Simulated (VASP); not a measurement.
# Au (Fm-3m) in VASP: further runs

The runs below take Au through single point, relaxation of cell and atoms, with r2SCAN.

Program: VASP 6.6.1. These are calculated values, not measurements. Logs are shortened: lines on timing, memory, paths and dates and some standing lists are left out, and cuts for length are marked.

## (1) The cell of the first run

Symmetry: Fm-3m, No. 225, cubic system. Conventional cell: a = 4.125 Å, b = 4.125 Å, c = 4.125 Å, α = 90.00°, β = 90.00°, γ = 90.00°. Within 3.8 Å of Au (site symmetry m-3m) lie 12 Au at 2.92 Å.

## (2) Single point, r2SCAN

POSCAR reads:

```
Au
1.0
    0.0000000000      2.0623923317      2.0623923317
    2.0623923317      0.0000000000      2.0623923317
    2.0623923317      2.0623923317      0.0000000000
Au
1
Direct
    0.0000000000      0.0000000000      0.0000000000
```

INCAR.step1 reads:

```
PREC = Accurate
ENCUT = 520
ISMEAR = -1
SIGMA = 0.15
LREAL = False
LASPH = True
NELM = 100
NBANDS = 12
GGA = PE
ALGO = Normal
EDIFF = 1E-4
LWAVE = True
LCHARG = False
```

INCAR.step2 reads:

```
PREC = Accurate
ENCUT = 520
EDIFF = 1E-6
ISMEAR = -1
SIGMA = 0.15
LREAL = False
LASPH = True
NELM = 100
ALGO = Normal
ISIF = 2
LWAVE = False
LCHARG = False
METAGGA = R2SCAN
LMIXTAU = True
NBANDS = 12
ISTART = 1
```

KPOINTS reads:

```
Automatic mesh
0
Gamma
  22 22 22
```

Potentials or basis: VASP PAW PBE potentials, release 64 (Au).

Run with:

```sh
$ cat potpaw_PBE.64/Au/POTCAR > POTCAR
$ cp INCAR.step1 INCAR
$ mpirun -np 1 vasp_std > vasp.out
$ cp INCAR.step2 INCAR
$ mpirun -np 1 vasp_std > vasp.out
```

OUTCAR:

```text
PREC = Accurate
   ENCUT = 520
   EDIFF = 1E-6
   ISMEAR = -1
   LREAL = False
   LASPH = True
   NELM = 100
   ISIF = 2
   METAGGA = R2SCAN
   ISTART = 1

 ion  position               nearest neighbor table
   1  0.000  0.000  0.000-

  LATTYP: Found a face centered cubic cell.
 ALAT       =     4.1247846634

  Lattice vectors:

 A1 = (   0.0000000000,   2.0623923317,   2.0623923317)
 A2 = (   2.0623923317,   0.0000000000,   2.0623923317)
 A3 = (   2.0623923317,   2.0623923317,   0.0000000000)

Analysis of symmetry for initial positions (statically):
=====================================================================
 Subroutine PRICEL returns:
 Original cell was already a primitive cell.

 Routine SETGRP: Setting up the symmetry group for a
 face centered cubic supercell.

 Subroutine GETGRP returns: Found 48 space group operations
 (whereof 48 operations were pure point group operations)
 out of a pool of 48 trial point group operations.

The static configuration has the point symmetry O_h .

Analysis of symmetry for dynamics (positions and initial velocities):
=====================================================================
 Subroutine PRICEL returns:
 Original cell was already a primitive cell.

 Routine SETGRP: Setting up the symmetry group for a
 face centered cubic supercell.

 Subroutine GETGRP returns: Found 48 space group operations
 (whereof 48 operations were pure point group operations)
 out of a pool of 48 trial point group operations.

The dynamic configuration has the point symmetry O_h .

 Subroutine INISYM returns: Found 48 space group operations
 (whereof 48 operations are pure point group operations),
 and found     1 'primitive' translations

----------------------------------------------------------------------------------------

                                     Primitive cell

  volume of cell :      17.5446

  direct lattice vectors                    reciprocal lattice vectors
     0.000000000  2.062392332  2.062392332    -0.242436898  0.242436898  0.242436898
     2.062392332  0.000000000  2.062392332     0.242436898 -0.242436898  0.242436898
     2.062392332  2.062392332  0.000000000     0.242436898  0.242436898 -0.242436898

  length of vectors
     2.916663206  2.916663206  2.916663206     0.419913026  0.419913026  0.419913026

  position of ions in fractional coordinates (direct lattice)
     0.000000000  0.000000000  0.000000000

  ion indices of the primitive-cell ions
   primitive index   ion index
                 1           1

----------------------------------------------------------------------------------------

 KPOINTS: Automatic mesh

Automatic generation of k-mesh.
 Grid dimensions read from file:
 generate k-points for:   22   22   22

 Generating k-lattice:

  Cartesian coordinates                     Fractional coordinates (reciprocal lattice)
    -0.011019859  0.011019859  0.011019859     0.045454545  0.000000000  0.000000000
     0.011019859 -0.011019859  0.011019859     0.000000000  0.045454545  0.000000000
     0.011019859  0.011019859 -0.011019859     0.000000000  0.000000000  0.045454545

  Length of vectors
     0.019086956  0.019086956  0.019086956

  Shift w.r.t. Gamma in fractional coordinates (k-lattice)
     0.000000000  0.000000000  0.000000000

 Subroutine IBZKPT returns following result:
 ===========================================

 Found    328 irreducible k-points:

 Following reciprocal coordinates:
            Coordinates               Weight
  0.000000  0.000000  0.000000      1.000000
  0.045455  0.000000  0.000000      8.000000
  0.090909  0.000000  0.000000      8.000000
  0.136364  0.000000  0.000000      8.000000
  0.181818  0.000000  0.000000      8.000000
  0.227273  0.000000  0.000000      8.000000
[... 16 lines left out ...]
  0.500000  0.045455  0.000000     24.000000
 -0.454545  0.045455  0.000000     24.000000
 [... further k-points ...]
   k-points           NKPTS =    328   k-points in BZ     NKDIM =    328   number of bands    NBANDS=     12
   number of dos      NEDOS =    301   number of ions     NIONS =      1
   total plane-waves  NPLWV =  13824
   dimension x,y,z NGX =    24 NGY =   24 NGZ =   24
   dimension x,y,z NGXF=    48 NGYF=   48 NGZF=   48
   ions per type =               1
   NGX,Y,Z   is equivalent  to a cutoff of  13.68, 13.68, 13.68 a.u.
   NGXF,Y,Z  is equivalent  to a cutoff of  27.36, 27.36, 27.36 a.u.
 SYSTEM =  unknown system
   PREC   = accura    normal or accurate (medium, high low for compatibility)
   ISTART =      1    job   : 0-new  1-cont  2-samecut
   ICHARG =      0    charge: 1-file 2-atom 10-const
   ISPIN  =      1    spin polarized calculation?
   LNONCOLLINEAR =      F non collinear calculations
   LSORBIT =      F    spin-orbit coupling
   LASPH  =      T    aspherical Exc in radial PAW
   ENCUT  =  520.0 eV  38.22 Ry    6.18 a.u.   5.42  5.42  5.42*2*pi/ulx,y,z
   NELM   =    100;   NELMIN=  2; NELMDL=  0     # of ELM steps
   EDIFF  = 0.1E-05   stopping-criterion for ELM
   LREAL  =      F    real-space projection
   EDIFFG = 0.1E-04   stopping-criterion for IOM
   NSW    =      0    number of steps for IOM
   IBRION =     -1    ionic relax: 0-MD 1-quasi-New 2-CG
   NFREE  =      0    steps in history (QN), initial steepest desc. (CG)
   ISIF   =      2    stress and relaxation
   ISYM   =      2    0-nonsym 1-usesym 2-fastsym
   POTIM  = 0.5000    time-step for ionic-motion
   TEBEG  =    0.0;   TEEND  =   0.0 temperature during run
   PSTRESS=    0.0 pullay stress
   NELECT =      11.0000    total number of electrons
   NUPDOWN=      -1.0000    fix difference up-down
   EMIN   =  10.00;   EMAX   =-10.00  energy-range for DOS
   EFERMI =   0.00;   METHOD = LEGACY
   ISMEAR =    -1;   SIGMA  =   0.15  broadening in eV -4-tet -1-fermi 0-gaus
   EFERMI_NEDOS =   21; number of points for ismear=-14 and -15
   IALGO  =     38    algorithm
   IMIX   =      4    mixing-type and parameters
     AMIX     =   0.40;   BMIX     =  1.00
     AMIX_MAG =   1.60;   BMIX_MAG =  1.00
  volume/ion in A,a.u.               =      17.54       118.40
  Fermi-wavevector in a.u.,A,eV,Ry     =   1.401171  2.647829 26.712045  1.963280
  Thomas-Fermi vector in A             =   2.524059
   LORBIT       =      0    0 simple, 1 ext, 2 COOP (PROOUT), +10 PAW based schemes
   METAGGA = R2SCAN    functional components
   LHFCALC =     F    Hartree Fock is set to
   AEXX    =    0.0000 exact exchange contribution
   IVDW    =     0    specifies the selected vdW correction
   LEPSILON=     F    determine dielectric tensor
   LRPA    =     F    only Hartree local field effects (RPA)
 non-spin polarized calculation
  energy-cutoff  :      520.00
  volume of cell :       17.54
 maximum number of plane-waves:       495
 NGX is ok and might be reduce to    24
   NGX = 11   NGY = 11   NGZ = 11

 number of electron      11.0000001 magnetization

 Free energy of the ion-electron system (eV)
  ---------------------------------------------------
  ext. energy  EPLUGINS =         0.00000000
  ---------------------------------------------------
  free energy    TOTEN  =       -50.60550331 eV

  energy without entropy =      -50.58633348  energy(sigma->0) =      -50.59591839

 E-fermi :   8.8747     XC(G=0): -13.4239

 val. band max:        8.7939084486   @ k =   0.4545   0.3636   0.0000
 cond. band min:       8.8856088880   @ k =   0.5000   0.3636   0.1364
 fundamental gap:      0.0917004393
 Fermi energy:         8.8746694492

 k-point     1 :       0.0000    0.0000    0.0000
  band No.  band energies     occupation
      1      -0.9268      2.00000
      2       4.0582      2.00000
      3       4.0582      2.00000
      4       4.0582      2.00000
      5       5.5134      2.00000
      6       5.5134      2.00000
      7      24.2039      0.00000
      8      28.1196      0.00000
      9      28.1196      0.00000
     10      28.1196      0.00000
     11      33.2987      0.00000
     12      37.4435      0.00000

 k-point     2 :       0.0455    0.0000    0.0000
  band No.  band energies     occupation
      1      -0.8537      2.00000
      2       4.0353      2.00000
      3       4.0831      2.00000
      4       4.0831      2.00000
      5       5.5023      2.00000
      6       5.5023      2.00000
      7      24.2856      0.00000
      8      27.6105      0.00000
      9      28.2002      0.00000
     10      28.2002      0.00000
     11      33.7242      0.00000
     12      36.4445      0.00000

 k-point     3 :       0.0909    0.0000    0.0000
  band No.  band energies     occupation
      1      -0.6380      2.00000
      2       3.9744      2.00000
      3       4.1518      2.00000
      4       4.1518      2.00000
      5       5.4762      2.00000
      6       5.4762      2.00000
      7      24.4879      0.00000
      8      26.4545      0.00000
      9      28.4311      0.00000
     10      28.4311      0.00000
     11      33.8295      0.00000
     12      35.9797      0.00000
[... 286 lines left out ...]
 k-point    23 :       0.5000    0.0455    0.0000
  band No.  band energies     occupation
      1       1.5752      2.00000
      2       3.9833      2.00000
      3       4.0594      2.00000
      4       6.3912      2.00000
      5       6.7048      2.00000
      6       8.4611      1.88064
      7      11.9468      0.00000
      8      23.7434      0.00000
      9      26.2699      0.00000
     10      26.3722      0.00000
     11      34.3378      0.00000
     12      34.4352      0.00000

 k-point    24 :      -0.4545    0.0455    0.0000
  band No.  band energies     occupation
      1       1.5766      2.00000
      2       3.9942      2.00000
      3       4.0590      2.00000
      4       6.4002      2.00000
      5       6.6387      2.00000
      6       8.2794      1.96289
      7      12.1952      0.00000
      8      23.7624      0.00000
      9      26.1258      0.00000
     10      26.6211      0.00000
     11      34.2776      0.00000
     12      34.3595      0.00000

 [... further k-points ...]

------------------------ aborting loop because EDIFF is reached ----------------------------------------

  FORCE on cell =-STRESS in cart. coord.  units (eV):
  Direction    XX          YY          ZZ          XY          YZ          ZX
  --------------------------------------------------------------------------------------
  -------------------------------------------------------------------------------------
  Total        0.0292995      0.0292995      0.0292995      0.0000000      0.0000000     -0.0000000
  in kB        2.6756355      2.6756355      2.6756355      0.0000000      0.0000000     -0.0000000
  external PRESSURE =       2.6756355 kB  Pullay stress =       0.0000000 kB

 VOLUME and BASIS-vectors are now :
 -----------------------------------------------------------------------------
  energy-cutoff  :      520.00
  volume of cell :       17.54
      direct lattice vectors                 reciprocal lattice vectors
     0.000000000  2.062392332  2.062392332    -0.242436898  0.242436898  0.242436898
     2.062392332  0.000000000  2.062392332     0.242436898 -0.242436898  0.242436898
     2.062392332  2.062392332  0.000000000     0.242436898  0.242436898 -0.242436898

 POSITION                                       TOTAL-FORCE (eV/Angst)
 -----------------------------------------------------------------------------------
      0.00000      0.00000      0.00000         0.000000      0.000000      0.000000
 -----------------------------------------------------------------------------------
    total drift:                                0.000000      0.000000      0.000000

  FREE ENERGIE OF THE ION-ELECTRON SYSTEM (eV)
  ---------------------------------------------------
  free  energy   TOTEN  =       -50.6055033067 eV

  energy  without entropy=      -50.5863334775  energy(sigma->0) =      -50.59591839
```

Run time: 3.8 min. Hardware: 1 thread of Intel Xeon Platinum 8259CL at 2.50GHz (Skylake/Cascade Lake), shared host; peak memory 0.2 GiB.

Results:

* Free energy: -50.6055 eV
* Pressure: 0.3 GPa

Caveat: the PAW data sets were made with another functional, which shifts forces and pressure a little; spin-orbit coupling is left out, which moves the levels of the heavy elements.

## (3) Relaxation of cell and atoms, r2SCAN

This run uses another cell than the first one, of 17.01 Å³/atom, 0.970 times its volume.

POSCAR reads:

```
Au
1.0
    0.0000000000      2.0414162807      2.0414162807
    2.0414162807      0.0000000000      2.0414162807
    2.0414162807      2.0414162807      0.0000000000
Au
1
Direct
    0.0000000000      0.0000000000      0.0000000000
```

INCAR.step1 reads:

```
SYSTEM = Au
  PREC = Accurate
  ENCUT = 600
  ISMEAR = -1
  SIGMA = 0.15
  LREAL = .False.
  LASPH = .True.
  NELM = 80
  GGA = PE
  ALGO = Normal
  EDIFF = 1E-4
  LWAVE = .True.
  LCHARG = .False.
```

INCAR.step2 reads:

```
SYSTEM = Au
  PREC = Accurate
  ENCUT = 600
  EDIFF = 1E-6
  ISMEAR = -1
  SIGMA = 0.15
  LREAL = .False.
  LASPH = .True.
  NELM = 80
  ALGO = Normal
  ISIF = 3
  LWAVE = .False.
  LCHARG = .False.
  METAGGA = R2SCAN
  LMIXTAU = .True.
  IBRION = 2
  NSW = 80
  EDIFFG = -0.001
  ISTART = 1
```

KPOINTS reads:

```
regular mesh
0
Gamma
  22 22 22
  0 0 0
```

Potentials or basis: VASP PAW PBE potentials, release 64 (Au).

Run with:

```sh
$ cat potpaw_PBE.64/Au/POTCAR > POTCAR
$ cp INCAR.step1 INCAR
$ mpirun -np 1 vasp_std > vasp.out
$ cp INCAR.step2 INCAR
$ mpirun -np 1 vasp_std > vasp.out
```

Run time: 17 min. Hardware: 1 thread of Intel Xeon Platinum 8259CL at 2.50GHz (Skylake/Cascade Lake), shared host; peak memory 0.21 GiB.

The run converged. Its results:

* Free energy: -50.6048 eV
* Relaxed volume: 17.59 Å³/atom
* Relaxed cell: a = 2.919 Å, b = 2.919 Å, c = 2.919 Å, α = 60.00°, β = 60.00°, γ = 60.00°
* Space group after relaxing (to 0.05 Å): Fm-3m (No. 225)
* Energy gained by relaxing: 9.5 meV/atom
* Ionic steps: 18
* Pressure after relaxing: 0.0 GPa

The path:
```tsv
step	energy change (eV)	largest force (eV/Å)	pressure (GPa)	volume (Å³)
1	0.0000	0.0000	5.60	17.01
2	0.0120	0.0000	-6.88	18.52
3	-0.0095	0.0000	-0.02	17.59
4	-0.0095	0.0000	0.04	17.58
5	-0.0095	0.0000	0.04	17.58
6	-0.0095	0.0000	0.05	17.58
7	-0.0095	0.0000	0.04	17.58
8	-0.0095	0.0000	0.04	17.58
9	-0.0095	0.0000	0.04	17.58
10	-0.0095	0.0000	0.04	17.58
11	-0.0095	0.0000	0.04	17.58
12	-0.0095	0.0000	0.04	17.58
13	-0.0095	0.0000	0.04	17.58
14	-0.0095	0.0000	0.04	17.58
15	-0.0095	0.0000	0.04	17.58
16	-0.0095	0.0000	0.04	17.58
17	-0.0095	0.0000	0.02	17.58
18	-0.0095	0.0000	-0.01	17.59
```

Final structure:
```cif
data_structure
_symmetry_space_group_name_H-M 'P 1'
_symmetry_Int_Tables_number 1
_cell_length_a 2.9191
_cell_length_b 2.9191
_cell_length_c 2.9191
_cell_angle_alpha 60.000
_cell_angle_beta 60.000
_cell_angle_gamma 60.000
_cell_volume 17.59
loop_
_atom_site_label
_atom_site_type_symbol
_atom_site_fract_x
_atom_site_fract_y
_atom_site_fract_z
_atom_site_occupancy
Au1 Au 0.00000 0.00000 0.00000 1
```

Levels at points of the mesh, in eV from the Fermi level:
```tsv
k point	band 3	band 4	band 5	band 6	band 7	band 8	band 9
(0.00, 0.00, 0.00)	-4.80	-4.80	-3.35	-3.35	15.33	19.23	19.23
(0.50, 0.00, 0.00)	-4.85	-2.17	-2.17	-0.67	2.98	14.81	17.65
(0.50, 0.50, 0.00)	-2.23	-1.85	-1.85	1.25	5.72	10.40	10.40
```

Caveat: the PAW data sets were made with another functional, which shifts forces and pressure a little; spin-orbit coupling is left out, which moves the levels of the heavy elements. Zero-point motion and thermal expansion aren't in these numbers.
